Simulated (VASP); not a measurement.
# NbAs (I4_1md) in VASP: a series of runs

The runs below take NbAs through single point, relaxation of cell and atoms, with PBEsol.

All numbers are computed with VASP 6.6.1; they aren't measurements. Logs are shortened: lines on timing, memory, paths and dates and some standing lists are left out, and cuts for length are marked.

### Step 1. The cell of the first run

The structure is tetragonal, space group I4_1md (No. 109). Conventional cell: a = 3.428 Å, b = 3.428 Å, c = 11.525 Å, α = 90.00°, β = 90.00°, γ = 90.00°. Nb (site symmetry 2mm) has 6 As at 2.59 to 2.60 Å and 4 Nb at 3.35 Å within 3.4 Å. As (site symmetry 2mm) has 6 Nb at 2.59 to 2.60 Å and 4 As at 3.35 Å within 3.4 Å.

### Step 2. Single point, PBEsol

File INCAR:

```
PREC = Accurate ; ENCUT = 520
EDIFF = 1E-6 ; ISMEAR = -1
SIGMA = 0.1 ; LREAL = False
LASPH = True ; NELM = 100
ALGO = Normal ; ISIF = 2
LWAVE = False ; LCHARG = True
GGA = PS ; LELF = True
LVHAR = True ; NBANDS = 26
```

File KPOINTS:

```
regular mesh
0
Gamma
  18 18 18
```

File POSCAR:

```
NbAs
1.0
   -1.7138365169      1.7138365169      5.7626725709
    1.7138365169     -1.7138365169      5.7626725709
    1.7138365169      1.7138365169     -5.7626725709
Nb As
2 2
Direct
   -0.0013539941     -0.0013539941      0.0000000000
    0.7486460059      0.2486460059      0.5000000000
    0.4173539941      0.4173539941      0.0000000000
    0.1673539941      0.6673539941      0.5000000000
```

Potentials or basis: VASP PAW PBE potentials, release 64 (Nb_sv, As).

On the command line:

```
$ cat potpaw_PBE.64/Nb_sv/POTCAR potpaw_PBE.64/As/POTCAR > POTCAR
$ mpirun -np 1 vasp_std > vasp.out
```

OUTCAR:

```text
PREC = Accurate
   ENCUT = 520
   EDIFF = 1E-6
   ISMEAR = -1
   LREAL = False
   LASPH = True
   NELM = 100
   ISIF = 2
   GGA = PS

 ion  position               nearest neighbor table
   1  0.999  0.999  0.000-   4 2.59   4 2.59   3 2.60   3 2.60   3 2.60   3 2.60
   2  0.749  0.249  0.500-   3 2.59   3 2.59   4 2.60   4 2.60   4 2.60   4 2.60
   3  0.417  0.417  0.000-   2 2.59   2 2.59   1 2.60   1 2.60   1 2.60   1 2.60
   4  0.167  0.667  0.500-   1 2.59   1 2.59   2 2.60   2 2.60   2 2.60   2 2.60

  LATTYP: Found a body centered tetragonal cell.
 ALAT       =     3.4276730338
 C/A-ratio  =     3.3624400659

  Lattice vectors:

 A1 = (  -1.7138365169,   1.7138365169,   5.7626725709)
 A2 = (   1.7138365169,  -1.7138365169,   5.7626725709)
 A3 = (   1.7138365169,   1.7138365169,  -5.7626725709)

Analysis of symmetry for initial positions (statically):
=====================================================================
 Subroutine PRICEL returns:
 Original cell was already a primitive cell.

 Routine SETGRP: Setting up the symmetry group for a
 body centered tetragonal supercell.

 Subroutine GETGRP returns: Found  8 space group operations
 (whereof  4 operations were pure point group operations)
 out of a pool of 16 trial point group operations.

The static configuration has the point symmetry C_2v.
 The point group associated with its full space group is C_4v.

Analysis of symmetry for dynamics (positions and initial velocities):
=====================================================================
 Subroutine PRICEL returns:
 Original cell was already a primitive cell.

 Routine SETGRP: Setting up the symmetry group for a
 body centered tetragonal supercell.

 Subroutine GETGRP returns: Found  8 space group operations
 (whereof  4 operations were pure point group operations)
 out of a pool of 16 trial point group operations.

The dynamic configuration has the point symmetry C_2v.
 The point group associated with its full space group is C_4v.

 Subroutine INISYM returns: Found  8 space group operations
 (whereof  4 operations are pure point group operations),
 and found     1 'primitive' translations

----------------------------------------------------------------------------------------

                                     Primitive cell

  volume of cell :      67.7053

  direct lattice vectors                    reciprocal lattice vectors
    -1.713836517  1.713836517  5.762672571     0.000000000  0.291743113  0.086765297
     1.713836517 -1.713836517  5.762672571     0.291743113  0.000000000  0.086765297
     1.713836517  1.713836517 -5.762672571     0.291743113  0.291743113  0.000000000

  length of vectors
     6.251629098  6.251629098  6.251629098     0.304371912  0.304371912  0.412587067

  position of ions in fractional coordinates (direct lattice)
     0.998646006  0.998646006  0.000000000
     0.748646006  0.248646006  0.500000000
     0.417353994  0.417353994  0.000000000
     0.167353994  0.667353994  0.500000000

  ion indices of the primitive-cell ions
   primitive index   ion index
                 1           1
                 2           2
                 3           3
                 4           4

----------------------------------------------------------------------------------------

 KPOINTS: regular mesh

Automatic generation of k-mesh.
 Grid dimensions read from file:
 generate k-points for:   18   18   18

 Generating k-lattice:

  Cartesian coordinates                     Fractional coordinates (reciprocal lattice)
     0.000000000  0.016207951  0.004820294     0.055555556  0.000000000 -0.000000000
     0.016207951  0.000000000  0.004820294     0.000000000  0.055555556 -0.000000000
     0.016207951  0.016207951  0.000000000     0.000000000  0.000000000  0.055555556

  Length of vectors
     0.016909551  0.016909551  0.022921504

  Shift w.r.t. Gamma in fractional coordinates (k-lattice)
     0.000000000  0.000000000  0.000000000

 Subroutine IBZKPT returns following result:
 ===========================================

 Found    480 irreducible k-points:

 Following reciprocal coordinates:
            Coordinates               Weight
  0.000000  0.000000  0.000000      1.000000
  0.055556 -0.000000  0.000000      8.000000
  0.111111 -0.000000  0.000000      8.000000
  0.166667  0.000000  0.000000      8.000000
  0.222222  0.000000  0.000000      8.000000
  0.277778  0.000000  0.000000      8.000000
[... 16 lines left out ...]
 -0.277778  0.055556 -0.000000     16.000000
 -0.222222  0.055556  0.000000     16.000000
 [... further k-points ...]
   k-points           NKPTS =    480   k-points in BZ     NKDIM =    480   number of bands    NBANDS=     26
   number of dos      NEDOS =    301   number of ions     NIONS =      4
   total plane-waves  NPLWV = 110592
   dimension x,y,z NGX =    48 NGY =   48 NGZ =   48
   dimension x,y,z NGXF=    96 NGYF=   96 NGZF=   96
   ions per type =               2   2
   NGX,Y,Z   is equivalent  to a cutoff of  12.76, 12.76, 12.76 a.u.
   NGXF,Y,Z  is equivalent  to a cutoff of  25.53, 25.53, 25.53 a.u.
 SYSTEM =  unknown system
   PREC   = accura    normal or accurate (medium, high low for compatibility)
   ISTART =      0    job   : 0-new  1-cont  2-samecut
   ICHARG =      2    charge: 1-file 2-atom 10-const
   ISPIN  =      1    spin polarized calculation?
   LNONCOLLINEAR =      F non collinear calculations
   LSORBIT =      F    spin-orbit coupling
   LASPH  =      T    aspherical Exc in radial PAW
   ENCUT  =  520.0 eV  38.22 Ry    6.18 a.u.  11.62 11.62 11.62*2*pi/ulx,y,z
   NELM   =    100;   NELMIN=  2; NELMDL= -5     # of ELM steps
   EDIFF  = 0.1E-05   stopping-criterion for ELM
   LREAL  =      F    real-space projection
   EDIFFG = 0.1E-04   stopping-criterion for IOM
   NSW    =      0    number of steps for IOM
   IBRION =     -1    ionic relax: 0-MD 1-quasi-New 2-CG
   NFREE  =      0    steps in history (QN), initial steepest desc. (CG)
   ISIF   =      2    stress and relaxation
   ISYM   =      2    0-nonsym 1-usesym 2-fastsym
   POTIM  = 0.5000    time-step for ionic-motion
   TEBEG  =    0.0;   TEEND  =   0.0 temperature during run
   PSTRESS=    0.0 pullay stress
   NELECT =      36.0000    total number of electrons
   NUPDOWN=      -1.0000    fix difference up-down
   EMIN   =  10.00;   EMAX   =-10.00  energy-range for DOS
   EFERMI =   0.00;   METHOD = LEGACY
   ISMEAR =    -1;   SIGMA  =   0.10  broadening in eV -4-tet -1-fermi 0-gaus
   EFERMI_NEDOS =   21; number of points for ismear=-14 and -15
   IALGO  =     38    algorithm
   IMIX   =      4    mixing-type and parameters
     AMIX     =   0.40;   BMIX     =  1.00
     AMIX_MAG =   1.60;   BMIX_MAG =  1.00
  volume/ion in A,a.u.               =      16.93       114.22
  Fermi-wavevector in a.u.,A,eV,Ry     =   1.326279  2.506303 23.932851  1.759015
  Thomas-Fermi vector in A             =   2.455677
   LORBIT       =      0    0 simple, 1 ext, 2 COOP (PROOUT), +10 PAW based schemes
   GGA     = PS    functional components
   LHFCALC =     F    Hartree Fock is set to
   AEXX    =    0.0000 exact exchange contribution
   IVDW    =     0    specifies the selected vdW correction
   LEPSILON=     F    determine dielectric tensor
   LRPA    =     F    only Hartree local field effects (RPA)
 non-spin polarized calculation
  energy-cutoff  :      520.00
  volume of cell :       67.71
 maximum number of plane-waves:      1842
   NGX = 23   NGY = 23   NGZ = 23

 number of electron      36.0000001 magnetization

 Free energy of the ion-electron system (eV)
  ---------------------------------------------------
  ext. energy  EPLUGINS =         0.00000000
  ---------------------------------------------------
  free energy    TOTEN  =       -35.12827279 eV

  energy without entropy =      -35.10370791  energy(sigma->0) =      -35.11599035

 E-fermi :   9.8367     XC(G=0): -12.0975

 val. band max:        9.8296818650   @ k =   0.5000   0.0000  -0.0000
 cond. band min:       9.8423233030   @ k =  -0.0556   0.4444   0.0556
 fundamental gap:      0.0126414379
 Fermi energy:         9.8367036766

 k-point     1 :       0.0000    0.0000    0.0000
  band No.  band energies     occupation
      1     -45.0947      2.00000
      2     -45.0608      2.00000
      3     -21.3725      2.00000
      4     -21.2442      2.00000
      5     -21.2442      2.00000
      6     -21.0837      2.00000
[... 18 lines left out ...]
     25      13.8818      0.00000
     26      13.8821      0.00000

 k-point     2 :       0.0556   -0.0000    0.0000
  band No.  band energies     occupation
      1     -45.0941      2.00000
      2     -45.0606      2.00000
      3     -21.3701      2.00000
      4     -21.2511      2.00000
      5     -21.2436      2.00000
      6     -21.0906      2.00000
[... 18 lines left out ...]
     25      13.9850      0.00000
     26      14.0268      0.00000

 k-point     3 :       0.1111   -0.0000    0.0000
  band No.  band energies     occupation
      1     -45.0924      2.00000
      2     -45.0600      2.00000
      3     -21.3635      2.00000
      4     -21.2704      2.00000
      5     -21.2417      2.00000
      6     -21.1098      2.00000
[... 18 lines left out ...]
     25      14.1471      0.00000
     26      14.3981      0.00000

 k-point     4 :       0.1667    0.0000    0.0000
  band No.  band energies     occupation
      1     -45.0897      2.00000
      2     -45.0592      2.00000
      3     -21.3571      2.00000
      4     -21.2959      2.00000
      5     -21.2388      2.00000
      6     -21.1381      2.00000
[... 18 lines left out ...]
     25      14.3350      0.00000
     26      14.9044      0.00000
[... 496 lines left out ...]
      1     -45.0787      2.00000
      2     -45.0558      2.00000
      3     -21.4342      2.00000
      4     -21.2961      2.00000
      5     -21.2348      2.00000
      6     -21.2252      2.00000
[... 18 lines left out ...]
     25      14.4846      0.00000
     26      16.1016      0.00000

 k-point    23 :      -0.2778    0.0556   -0.0000
  band No.  band energies     occupation
      1     -45.0824      2.00000
      2     -45.0566      2.00000
      3     -21.3984      2.00000
      4     -21.3037      2.00000
      5     -21.2375      2.00000
      6     -21.2032      2.00000
[... 18 lines left out ...]
     25      14.6021      0.00000
     26      15.7413      0.00000

 k-point    24 :      -0.2222    0.0556    0.0000
  band No.  band energies     occupation
      1     -45.0861      2.00000
      2     -45.0575      2.00000
      3     -21.3669      2.00000
      4     -21.3099      2.00000
      5     -21.2414      2.00000
      6     -21.1709      2.00000
[... 18 lines left out ...]
     25      14.5843      0.00000
     26      15.2757      0.00000

 [... further k-points ...]
[... 5 lines left out ...]
  --------------------------------------------------------------------------------------
  -------------------------------------------------------------------------------------
  Total        1.0656976      1.0656976      1.0208467      0.0000000      0.0000000      0.0000000
  in kB       25.2186505     25.2186505     24.1572998      0.0000000      0.0000000      0.0000000
  external PRESSURE =      24.8648669 kB  Pullay stress =       0.0000000 kB

 VOLUME and BASIS-vectors are now :
 -----------------------------------------------------------------------------
  energy-cutoff  :      520.00
  volume of cell :       67.71
      direct lattice vectors                 reciprocal lattice vectors
    -1.713836517  1.713836517  5.762672571     0.000000000  0.291743113  0.086765297
     1.713836517 -1.713836517  5.762672571     0.291743113  0.000000000  0.086765297
     1.713836517  1.713836517 -5.762672571     0.291743113  0.291743113  0.000000000

 POSITION                                       TOTAL-FORCE (eV/Angst)
 -----------------------------------------------------------------------------------
      0.00000      0.00000     11.50974        -0.000000     -0.000000     -0.001856
     -0.00000      1.71384      2.86573        -0.000000     -0.000000     -0.001856
      0.00000      0.00000      4.81015        -0.000000      0.000000      0.001856
      1.71384      0.00000      1.92881         0.000000     -0.000000      0.001856
 -----------------------------------------------------------------------------------
    total drift:                                0.000000      0.000000     -0.000241

  FREE ENERGIE OF THE ION-ELECTRON SYSTEM (eV)
  ---------------------------------------------------
  free  energy   TOTEN  =       -35.1282727937 eV

  energy  without entropy=      -35.1037079092  energy(sigma->0) =      -35.11599035
```

It took 21 min on 1 thread of Intel Xeon Platinum 8375C at 2.90GHz (Ice Lake), shared host; peak memory 0.89 GiB.

Results:

```
Free energy            : -35.1283 eV
Pressure               : 2.5 GPa
Band gap on the k mesh : zero (band 18 reaches 9.89 eV, above the bottom of band 19 at 9.87 eV)
```

Caveat: the PAW data sets were made with another functional, which shifts forces and pressure a little.

### Step 3. Single point, PBEsol

File INCAR:

```
ALGO = Normal ; EDIFF = 1E-7
ENCUT = 520 ; GGA = PS
ISIF = 2 ; ISMEAR = 0
LASPH = T ; LCHARG = T
LELF = T ; LREAL = F
LVHAR = T ; LWAVE = F
NBANDS = 26 ; NELM = 100
PREC = Accurate ; SIGMA = 0.1
```

File KPOINTS:

```
k-points
0
Gamma
  8 8 8
```

File POSCAR:

```
NbAs
1.0
   -1.7146599697      1.7146599697      5.7633244497
    1.7146599697     -1.7146599697      5.7633244497
    1.7146599697      1.7146599697     -5.7633244497
Nb As
2 2
Direct
   -0.0012763236     -0.0012763236      0.0000000000
    0.7487236764      0.2487236764      0.5000000000
    0.4172763236      0.4172763236      0.0000000000
    0.1672763236      0.6672763236      0.5000000000
```

Potentials or basis: VASP PAW PBE potentials, release 64 (Nb_sv, As).

On the command line:

```
$ cat potpaw_PBE.64/Nb_sv/POTCAR potpaw_PBE.64/As/POTCAR > POTCAR
$ mpirun -np 1 vasp_std > vasp.out
```

Run time: 3.4 min. Hardware: 1 thread of Intel Xeon Platinum 8375C at 2.90GHz (Ice Lake), shared host; peak memory 0.37 GiB.

The run converged. Its results:

* Free energy: -35.1052 eV
* Pressure: 2.3 GPa
* Largest force: 0.029 eV/Å
* Band gap on the k mesh: 0.04 eV, direct

Forces in eV/Å, atoms in the order of the input:
```
Nb   0.000  0.000 -0.029
Nb   0.000  0.000 -0.029
As   0.000  0.000  0.029
As   0.000  0.000  0.029
```

Stress tensor (GPa, compression positive):
```
2.29 0.00 0.00
0.00 2.29 0.00
0.00 0.00 2.40
```

Levels at points of the mesh, in eV from the valence-band top:
```csv
k point,band 16,band 17,band 18,band 19,band 20,band 21
"(0.00, 0.00, 0.00)",-1.71,-1.38,-1.38,0.72,1.33,2.58
"(0.50, 0.00, 0.00)",-1.80,-1.42,-0.01,0.06,1.26,2.22
"(0.50, 0.50, 0.00)",-2.80,-0.61,-0.61,2.52,2.52,2.81
"(0.50, 0.50, 0.50)",-2.61,-0.51,-0.51,1.01,1.01,2.06
```

Caveat: the PAW data sets were made with another functional, which shifts forces and pressure a little. A k mesh can miss the band edges.

### Step 4. Relaxation of cell and atoms, PBEsol, target pressure 2.31 GPa, at which the enthalpy is minimised

This run uses another cell than the first one, of 17.39 Å³/atom, 1.028 times its volume.

File INCAR:

```
SYSTEM = NbAs
PREC     = Accurate       ! precision mode
ENCUT    = 600            ! plane-wave cutoff, eV
EDIFF    = 1E-7           ! SCF threshold, eV
ISMEAR   = 0              ! smearing method
SIGMA    = 0.1            ! smearing width, eV
LREAL    = .FALSE.        ! projectors in reciprocal space
LASPH    = .TRUE.         ! aspherical terms in the spheres
NELM     = 100            ! most SCF steps
ALGO     = Normal         ! electronic algorithm
ISIF     = 3              ! what is computed and relaxed
LWAVE    = .FALSE.        ! write WAVECAR
LCHARG   = .FALSE.        ! write CHGCAR
GGA      = PS             ! functional
IBRION   = 2              ! ionic algorithm
NSW      = 80             ! ionic steps
EDIFFG   = -0.05          ! ionic threshold
PSTRESS  = 23.1
```

File KPOINTS:

```
regular mesh
0
G
  8 8 8
  0 0 0
```

File POSCAR:

```
NbAs
1.0
   -1.7258500000      1.7258500000      5.8400000000
    1.7258500000     -1.7258500000      5.8400000000
    1.7258500000      1.7258500000     -5.8400000000
Nb As
2 2
Direct
    0.0000000000      0.0000000000      0.0000000000
    0.7500000000      0.2500000000      0.5000000000
    0.4160000000      0.4160000000      0.0000000000
    0.1660000000      0.6660000000      0.5000000000
```

On the command line:

```
$ cat potpaw_PBE.64/Nb_sv/POTCAR potpaw_PBE.64/As/POTCAR > POTCAR
$ mpirun -np 1 vasp_std > vasp.out
```

It took 23 min on 1 thread of Intel Xeon Platinum 8375C at 2.90GHz (Ice Lake), shared host; peak memory 0.47 GiB.

The run converged. Its results:

| Item | Value |
| --- | --- |
| Free energy | -35.1070 eV |
| Relaxed volume | 16.96 Å³/atom |
| Relaxed cell | a = 6.264 Å, b = 6.264 Å, c = 6.264 Å, α = 148.24°, β = 148.24°, γ = 45.52° |
| Space group after relaxing (to 0.05 Å) | I4_1md (No. 109) |
| Energy change on relaxing (the enthalpy is what falls) | -2.2 meV/atom |
| Ionic steps | 7 |
| Pressure after relaxing | 2.2 GPa |
| Band gap on the k mesh | 0.02 eV, direct |

Stress tensor (GPa, compression positive):
```
2.27 0.00 0.00
0.00 2.27 0.00
0.00 0.00 1.93
```

Step by step:
| step | energy change (eV) | largest force (eV/Å) | pressure (GPa) | volume (Å³) |
| --- | --- | --- | --- | --- |
| 1 | 0.0000 | 0.2896 | -2.13 | 69.58 |
| 2 | 0.1256 | 0.0347 | 11.92 | 64.83 |
| 3 | -0.0033 | 0.1871 | 2.57 | 67.78 |
| 4 | -0.0028 | 0.1848 | 2.67 | 67.75 |
| 5 | -0.0076 | 0.0036 | 2.32 | 67.84 |
| 6 | -0.0077 | 0.0109 | 2.30 | 67.85 |
| 7 | -0.0088 | 0.0002 | 2.16 | 67.86 |

Final structure:
```cif
data_structure
_symmetry_space_group_name_H-M 'P 1'
_symmetry_Int_Tables_number 1
_cell_length_a 6.2641
_cell_length_b 6.2641
_cell_length_c 6.2641
_cell_angle_alpha 148.245
_cell_angle_beta 148.245
_cell_angle_gamma 45.524
_cell_volume 67.86
loop_
_atom_site_label
_atom_site_type_symbol
_atom_site_fract_x
_atom_site_fract_y
_atom_site_fract_z
_atom_site_occupancy
Nb1 Nb 0.99870 0.99870 0.00000 1
Nb2 Nb 0.74870 0.24870 0.50000 1
As1 As 0.41730 0.41730 0.00000 1
As2 As 0.16730 0.66730 0.50000 1
```

Levels at points of the mesh, in eV from the valence-band top:
```
           k point  band 14  band 15  band 16  band 17  band 18  band 19  band 20  band 21  band 22
(0.00, 0.00, 0.00)    -2.23    -2.13    -1.73    -1.38    -1.38     0.72     1.33     2.56     3.10
(0.50, 0.00, 0.00)    -3.26    -2.31    -1.81    -1.43    -0.03     0.06     1.25     2.22     2.38
(0.50, 0.50, 0.00)    -4.73    -2.81    -2.81    -0.62    -0.62     2.52     2.52     2.80     2.80
(0.50, 0.50, 0.50)    -2.69    -2.61    -2.61    -0.51    -0.51     1.01     1.01     2.04     2.04
```

Caveat: the cell is relaxed towards a set pressure, so the enthalpy falls and the energy may rise; the PAW data sets were made with another functional, which shifts forces and pressure a little; the relaxation stopped at a loose force limit of 0.05 eV/Å, so its end isn't a converged minimum. A k mesh can miss the band edges.

### Step 5. Overview

| task | cell | k mesh | cutoff (eV) | smearing | gap on the mesh (eV) | pressure (GPa) |
| --- | --- | --- | --- | --- | --- | --- |
| single point | a = 6.252 Å, angles 148.2, 148.2, 45.6°, 4 atoms | 18 × 18 × 18 | 520 | fermi-dirac 0.1 eV | none | 2.5 |
| single point | a = 6.253 Å, angles 148.2, 148.2, 45.6°, 4 atoms | 8 × 8 × 8 | 520 | gaussian 0.1 eV | 0.04 | 2.3 |
| relaxation of cell and atoms | relaxed to 2.31 GPa from a = 6.330 Å, angles 148.4, 148.4, 45.4°, 4 atoms | 8 × 8 × 8 | 600 | gaussian 0.1 eV | 0.02 | 2.2 |

Alike in all rows: level PBEsol; potentials or basis VASP PAW PBE potentials, release 64 (Nb_sv, As); no spin polarisation.

Caveats: the PAW data sets were made with another functional, which shifts forces and pressure a little; the cell is relaxed towards a set pressure, so the enthalpy falls and the energy may rise (some runs); the relaxation stopped at a loose force limit of 0.05 eV/Å, so its end isn't a converged minimum (some runs).

Absolute energies hang on the potentials; compare differences alone.
